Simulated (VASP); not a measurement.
# LaP (P1) in VASP: single point with r2SCAN

Aim: the single point of LaP with r2SCAN.

Program: VASP 6.6.1. These are calculated values, not measurements. Logs are shortened: lines on timing, memory, paths and dates and some standing lists are left out, and cuts for length are marked.

### Step 1. The cell of the first run

The typed cell holds 16 atoms: a = 8.591 Å, b = 8.591 Å, c = 8.591 Å, α = 60.00°, β = 60.00°, γ = 60.00°.

### Step 2. Single point, r2SCAN

Input file POSCAR:

```
LaP
1.0
    0.0000000000      6.0748775467      6.0748775467
    6.0748775467      0.0000000000      6.0748775467
    6.0748775467      6.0748775467      0.0000000000
La P
8 8
Direct
    0.0087671726     -0.0140492544      0.0076134045
   -0.0059334529      0.0025014496      0.5063117695
   -0.0099953455      0.4926518233      0.0341087534
   -0.0050478384      0.5120862069      0.4966147839
    0.4869270166      0.0124845315     -0.0062302490
    0.4975381770      0.0027189848      0.4759173297
    0.5276911305      0.4932377611     -0.0056967403
    0.5026614078      0.4890966900      0.4977301150
    0.2441193240      0.3066096371      0.2451213195
    0.2150670511      0.2812056682      0.7429237816
    0.2575688955      0.7550136550      0.2351480320
    0.2774059209      0.7372785650      0.7129885280
    0.7863359324      0.2071747933      0.2557232616
    0.7506669007      0.2214695670      0.7570681820
    0.7253450734      0.7651957532      0.2571308620
    0.7317938454      0.7676327571      0.7653324638
```

Input file INCAR.step1:

```
  PREC = Accurate
  ENCUT = 520
  ISMEAR = -1
  SIGMA = 0.086
  LREAL = Auto
  LASPH = T
  NELM = 60
  NBANDS = 78
  GGA = PE
  ALGO = Normal
  EDIFF = 1E-4
  LWAVE = T
  LCHARG = F
```

Input file INCAR.step2:

```
  PREC = Accurate
  ENCUT = 520
  EDIFF = 1E-6
  ISMEAR = -1
  SIGMA = 0.086
  LREAL = Auto
  LASPH = T
  NELM = 60
  ALGO = Normal
  ISIF = 2
  LWAVE = F
  LCHARG = F
  METAGGA = R2SCAN
  LMIXTAU = T
  NBANDS = 78
  ISTART = 1
```

Input file KPOINTS:

```
Automatic mesh
0
Gamma
  2 2 2
```

Potentials or basis: VASP PAW PBE potentials, release 64 (La, P).

Launch:

```bash
$ cat potpaw_PBE.64/La/POTCAR potpaw_PBE.64/P/POTCAR > POTCAR
$ cp INCAR.step1 INCAR
$ mpirun -np 1 vasp_std > vasp.out
$ cp INCAR.step2 INCAR
$ mpirun -np 1 vasp_std > vasp.out
```

OUTCAR:

```text
PREC = Accurate
   ENCUT = 520
   EDIFF = 1E-6
   ISMEAR = -1
   LREAL = Auto
   LASPH = T
   NELM = 60
   ISIF = 2
   METAGGA = R2SCAN
   ISTART = 1

 ion  position               nearest neighbor table
   1  0.009  0.986  0.008-  13 2.86  11 2.90  10 3.07  15 3.07  14 3.09  12 3.31
   2  0.994  0.003  0.506-  13 2.80  14 2.86  12 3.00  16 3.02  11 3.15
   3  0.990  0.493  0.034-   9 2.86  13 3.00  15 3.02  10 3.08  16 3.20  12 3.27
   4  0.995  0.512  0.497-   9 2.79  10 2.84  11 3.07  15 3.10  16 3.19  14 3.26
   5  0.487  0.012  0.994-  16 2.88  14 2.88  11 2.96  15 3.05  10 3.18
   6  0.498  0.003  0.476-  15 2.77  12 2.96   9 2.99  13 3.03  16 3.20  10 3.32
   7  0.528  0.493  0.994-   9 2.89  16 2.92  11 3.06  14 3.11  13 3.17  12 3.24
   8  0.503  0.489  0.498-  12 2.82  10 3.03  15 3.04  14 3.08  11 3.09  13 3.19
   9  0.244  0.307  0.245-   4 2.79   3 2.86   7 2.89   6 2.99
  10  0.215  0.281  0.743-   4 2.84   8 3.03   1 3.07   3 3.08   5 3.18   6 3.32
  11  0.258  0.755  0.235-   1 2.90   5 2.96   7 3.06   4 3.07   8 3.09   2 3.15
  12  0.277  0.737  0.713-   8 2.82   6 2.96   2 3.00   7 3.24   3 3.27   1 3.31
  13  0.786  0.207  0.256-   2 2.80   1 2.86   3 3.00   6 3.03   7 3.17   8 3.19
  14  0.751  0.221  0.757-   2 2.86   5 2.88   8 3.08   1 3.09   7 3.11   4 3.26
  15  0.725  0.765  0.257-   6 2.77   3 3.02   8 3.04   5 3.05   1 3.07   4 3.10
  16  0.732  0.768  0.765-   5 2.88   7 2.92   2 3.02   4 3.19   6 3.20   3 3.20

  LATTYP: Found a face centered cubic cell.
 ALAT       =    12.1497550934

  Lattice vectors:

 A1 = (   0.0000000000,   6.0748775467,   6.0748775467)
 A2 = (   6.0748775467,   0.0000000000,   6.0748775467)
 A3 = (   6.0748775467,   6.0748775467,   0.0000000000)

Analysis of symmetry for initial positions (statically):
=====================================================================
 Subroutine PRICEL returns:
 Original cell was already a primitive cell.

 Routine SETGRP: Setting up the symmetry group for a
 face centered cubic supercell.

 Subroutine GETGRP returns: Found  1 space group operations
 (whereof  1 operations were pure point group operations)
 out of a pool of 48 trial point group operations.

The static configuration has the point symmetry C_1 .

Analysis of symmetry for dynamics (positions and initial velocities):
=====================================================================
 Subroutine PRICEL returns:
 Original cell was already a primitive cell.

 Routine SETGRP: Setting up the symmetry group for a
 face centered cubic supercell.

 Subroutine GETGRP returns: Found  1 space group operations
 (whereof  1 operations were pure point group operations)
 out of a pool of 48 trial point group operations.

The dynamic configuration has the point symmetry C_1 .

 Subroutine INISYM returns: Found  1 space group operations
 (whereof  1 operations are pure point group operations),
 and found     1 'primitive' translations

----------------------------------------------------------------------------------------

                                     Primitive cell

  volume of cell :     448.3762

  direct lattice vectors                    reciprocal lattice vectors
     0.000000000  6.074877547  6.074877547    -0.082306186  0.082306186  0.082306186
     6.074877547  0.000000000  6.074877547     0.082306186 -0.082306186  0.082306186
     6.074877547  6.074877547  0.000000000     0.082306186  0.082306186 -0.082306186

  length of vectors
     8.591174216  8.591174216  8.591174216     0.142558496  0.142558496  0.142558496

  position of ions in fractional coordinates (direct lattice)
     0.008767173  0.985950746  0.007613404
     0.994066547  0.002501450  0.506311770
     0.990004654  0.492651823  0.034108753
     0.994952162  0.512086207  0.496614784
     0.486927017  0.012484532  0.993769751
     0.497538177  0.002718985  0.475917330
[... 8 lines left out ...]
     0.725345073  0.765195753  0.257130862
     0.731793845  0.767632757  0.765332464

  ion indices of the primitive-cell ions
   primitive index   ion index
                 1           1
                 2           2
                 3           3
                 4           4
                 5           5
                 6           6
[... 8 lines left out ...]
                15          15
                16          16

----------------------------------------------------------------------------------------

 KPOINTS: Automatic mesh

Automatic generation of k-mesh.
 Grid dimensions read from file:
 generate k-points for:    2    2    2

 Generating k-lattice:

  Cartesian coordinates                     Fractional coordinates (reciprocal lattice)
    -0.041153093  0.041153093  0.041153093     0.500000000  0.000000000  0.000000000
     0.041153093 -0.041153093  0.041153093     0.000000000  0.500000000  0.000000000
     0.041153093  0.041153093 -0.041153093     0.000000000  0.000000000  0.500000000

  Length of vectors
     0.071279248  0.071279248  0.071279248

  Shift w.r.t. Gamma in fractional coordinates (k-lattice)
     0.000000000  0.000000000  0.000000000

 Subroutine IBZKPT returns following result:
 ===========================================

 Found      8 irreducible k-points:

 Following reciprocal coordinates:
            Coordinates               Weight
  0.000000  0.000000  0.000000      1.000000
  0.500000  0.000000  0.000000      1.000000
  0.000000  0.500000  0.000000      1.000000
  0.000000  0.000000  0.500000      1.000000
  0.500000  0.500000  0.500000      1.000000
  0.500000  0.500000  0.000000      1.000000
  0.000000  0.500000  0.500000      1.000000
  0.500000  0.000000  0.500000      1.000000
   k-points           NKPTS =      8   k-points in BZ     NKDIM =      8   number of bands    NBANDS=     78
   number of dos      NEDOS =    301   number of ions     NIONS =     16
   total plane-waves  NPLWV = 262144
   dimension x,y,z NGX =    64 NGY =   64 NGZ =   64
   dimension x,y,z NGXF=   128 NGYF=  128 NGZF=  128
   ions per type =               8   8
   NGX,Y,Z   is equivalent  to a cutoff of  12.38, 12.38, 12.38 a.u.
   NGXF,Y,Z  is equivalent  to a cutoff of  24.77, 24.77, 24.77 a.u.
 SYSTEM =  unknown system
   PREC   = accura    normal or accurate (medium, high low for compatibility)
   ISTART =      1    job   : 0-new  1-cont  2-samecut
   ICHARG =      0    charge: 1-file 2-atom 10-const
   ISPIN  =      1    spin polarized calculation?
   LNONCOLLINEAR =      F non collinear calculations
   LSORBIT =      F    spin-orbit coupling
   LASPH  =      T    aspherical Exc in radial PAW
   ENCUT  =  520.0 eV  38.22 Ry    6.18 a.u.  15.97 15.97 15.97*2*pi/ulx,y,z
   NELM   =     60;   NELMIN=  2; NELMDL=  0     # of ELM steps
   EDIFF  = 0.1E-05   stopping-criterion for ELM
   LREAL  =      T    real-space projection
   EDIFFG = 0.1E-04   stopping-criterion for IOM
   NSW    =      0    number of steps for IOM
   IBRION =     -1    ionic relax: 0-MD 1-quasi-New 2-CG
   NFREE  =      0    steps in history (QN), initial steepest desc. (CG)
   ISIF   =      2    stress and relaxation
   ISYM   =      2    0-nonsym 1-usesym 2-fastsym
   POTIM  = 0.5000    time-step for ionic-motion
   TEBEG  =    0.0;   TEEND  =   0.0 temperature during run
   PSTRESS=    0.0 pullay stress
   NELECT =     128.0000    total number of electrons
   NUPDOWN=      -1.0000    fix difference up-down
   EMIN   =  10.00;   EMAX   =-10.00  energy-range for DOS
   EFERMI =   0.00;   METHOD = LEGACY
   ISMEAR =    -1;   SIGMA  =   0.09  broadening in eV -4-tet -1-fermi 0-gaus
   EFERMI_NEDOS =   21; number of points for ismear=-14 and -15
   IALGO  =     38    algorithm
   IMIX   =      4    mixing-type and parameters
     AMIX     =   0.40;   BMIX     =  1.00
     AMIX_MAG =   1.60;   BMIX_MAG =  1.00
  volume/ion in A,a.u.               =      28.02       189.11
  Fermi-wavevector in a.u.,A,eV,Ry     =   1.077947  2.037024 15.809550  1.161969
  Thomas-Fermi vector in A             =   2.213872
   LORBIT       =      0    0 simple, 1 ext, 2 COOP (PROOUT), +10 PAW based schemes
   METAGGA = R2SCAN    functional components
   LHFCALC =     F    Hartree Fock is set to
   AEXX    =    0.0000 exact exchange contribution
   IVDW    =     0    specifies the selected vdW correction
   LEPSILON=     F    determine dielectric tensor
   LRPA    =     F    only Hartree local field effects (RPA)
 non-spin polarized calculation
  energy-cutoff  :      520.00
  volume of cell :      448.38
 maximum number of plane-waves:     12150
 NGX is ok and might be reduce to    64
   NGX = 31   NGY = 31   NGZ = 31

 number of electron     127.9999998 magnetization

 Free energy of the ion-electron system (eV)
  ---------------------------------------------------
  ext. energy  EPLUGINS =         0.00000000
  ---------------------------------------------------
  free energy    TOTEN  =      -337.30037876 eV

  energy without entropy =     -337.27298634  energy(sigma->0) =     -337.28668255

 E-fermi :   6.5378     XC(G=0): -10.0587

 val. band max:        6.3224255339   @ k =   0.0000   0.0000   0.0000
 cond. band min:       6.6788729625   @ k =   0.0000   0.0000   0.0000
 fundamental gap:      0.3564474286
 Fermi energy:         6.5378161053

 k-point     1 :       0.0000    0.0000    0.0000
  band No.  band energies     occupation
      1     -26.8508      2.00000
      2     -26.7905      2.00000
      3     -26.6852      2.00000
      4     -26.6649      2.00000
      5     -26.6476      2.00000
      6     -26.6120      2.00000
[... 68 lines left out ...]
     75       9.1267      0.00000
     76       9.1761      0.00000

 k-point     2 :       0.5000    0.0000    0.0000
  band No.  band energies     occupation
      1     -26.8490      2.00000
      2     -26.7909      2.00000
      3     -26.6815      2.00000
      4     -26.6656      2.00000
      5     -26.6488      2.00000
      6     -26.6119      2.00000
[... 466 lines left out ...]
 k-point     8 :       0.5000    0.0000    0.5000
  band No.  band energies     occupation
      1     -26.8487      2.00000
      2     -26.7904      2.00000
      3     -26.6825      2.00000
      4     -26.6630      2.00000
      5     -26.6483      2.00000
      6     -26.6147      2.00000
[... 68 lines left out ...]
     75       9.0792      0.00000
     76       9.1709      0.00000
 [bands above 76 left out]

------------------------ aborting loop because EDIFF is reached ----------------------------------------

  FORCE on cell =-STRESS in cart. coord.  units (eV):
  Direction    XX          YY          ZZ          XY          YZ          ZX
  --------------------------------------------------------------------------------------
  -------------------------------------------------------------------------------------
  Total        4.2364975      0.9039569      0.4900777      0.9417515      0.2785660     -0.3824847
  in kB       15.1382250      3.2300981      1.7511886      3.3651491      0.9953963     -1.3667278
  external PRESSURE =       6.7065039 kB  Pullay stress =       0.0000000 kB

 VOLUME and BASIS-vectors are now :
 -----------------------------------------------------------------------------
  energy-cutoff  :      520.00
  volume of cell :      448.38
      direct lattice vectors                 reciprocal lattice vectors
     0.000000000  6.074877547  6.074877547    -0.082306186  0.082306186  0.082306186
     6.074877547  0.000000000  6.074877547     0.082306186 -0.082306186  0.082306186
     6.074877547  6.074877547  0.000000000     0.082306186  0.082306186 -0.082306186

 POSITION                                       TOTAL-FORCE (eV/Angst)
 -----------------------------------------------------------------------------------
      6.03578      0.09951      6.04279        -0.561914     -0.544895      0.332986
      3.09098      9.11461      6.05403        -0.424295      0.880777     -0.301970
      3.20001      6.22136      9.00696        -0.860094     -1.055824      0.814525
      6.12774      9.06109      9.15507         0.689421      0.193940     -0.089715
      6.11287      8.99505      3.03386        -0.063219      0.084948     -0.117408
      2.90766      5.91362      3.03900         1.265662      0.727968     -0.253182
[... 8 lines left out ...]
      6.21051      5.96842      9.05485        -0.922280      0.069450      0.128210
      9.31258      9.09486      9.10883        -0.483823     -0.077705      0.236668
 -----------------------------------------------------------------------------------
    total drift:                               -0.003918      0.004795     -0.002344

  FREE ENERGIE OF THE ION-ELECTRON SYSTEM (eV)
  ---------------------------------------------------
  free  energy   TOTEN  =      -337.3003787567 eV

  energy  without entropy=     -337.2729863419  energy(sigma->0) =     -337.28668255
```

It took 53 min on 1 thread of Intel Xeon 6975P-C (Granite Rapids), shared host; peak memory 0.77 GiB.

Results:

```
Free energy            : -337.3004 eV
Pressure               : 0.7 GPa
Largest force          : 1.587 eV/Å
Band gap on the k mesh : 0.36 eV
```

Forces in eV/Å, atoms in the order of the input:
```
La  -0.562 -0.545  0.333
La  -0.424  0.881 -0.302
La  -0.860 -1.056  0.815
La   0.689  0.194 -0.090
La  -0.063  0.085 -0.117
La   1.266  0.728 -0.253
La   0.077 -0.726 -0.084
La   0.317 -0.120 -0.211
P   -1.135  0.220 -0.864
P   -0.189  0.899 -0.134
P    0.000  0.314 -0.292
P    0.994  0.514 -0.291
P    0.666 -1.184  0.267
P    0.630 -0.195  0.858
P   -0.922  0.069  0.128
P   -0.484 -0.078  0.237
```

Levels at points of the mesh, in eV from the valence-band top:
| k point | band 62 | band 63 | band 64 | band 65 | band 66 | band 67 |
| --- | --- | --- | --- | --- | --- | --- |
| (0.00, 0.00, 0.00) | -0.17 | -0.03 | 0.00 | 0.36 | 0.65 | 0.76 |
| (0.50, 0.00, 0.00) | -0.91 | -0.85 | -0.82 | 1.37 | 1.54 | 1.62 |
| (0.00, 0.50, 0.00) | -0.90 | -0.84 | -0.75 | 1.49 | 1.52 | 1.55 |
| (0.00, 0.00, 0.50) | -0.85 | -0.79 | -0.70 | 1.39 | 1.41 | 1.43 |
| (0.50, 0.50, 0.50) | -0.91 | -0.84 | -0.76 | 1.37 | 1.52 | 1.59 |
| (0.50, 0.50, 0.00) | -0.44 | -0.39 | -0.30 | 0.88 | 0.96 | 2.18 |
| (0.00, 0.50, 0.50) | -0.33 | -0.31 | -0.26 | 0.87 | 0.91 | 2.20 |
| (0.50, 0.00, 0.50) | -0.33 | -0.29 | -0.25 | 0.86 | 0.92 | 2.14 |

Caveat: the k points lie up to 0.45 Å⁻¹ apart; semilocal functionals underestimate gaps, and a narrow one can read as zero; the PAW data sets were made with another functional, which shifts forces and pressure a little; spin-orbit coupling is left out, which moves the levels of the heavy elements. A k mesh can miss the band edges.
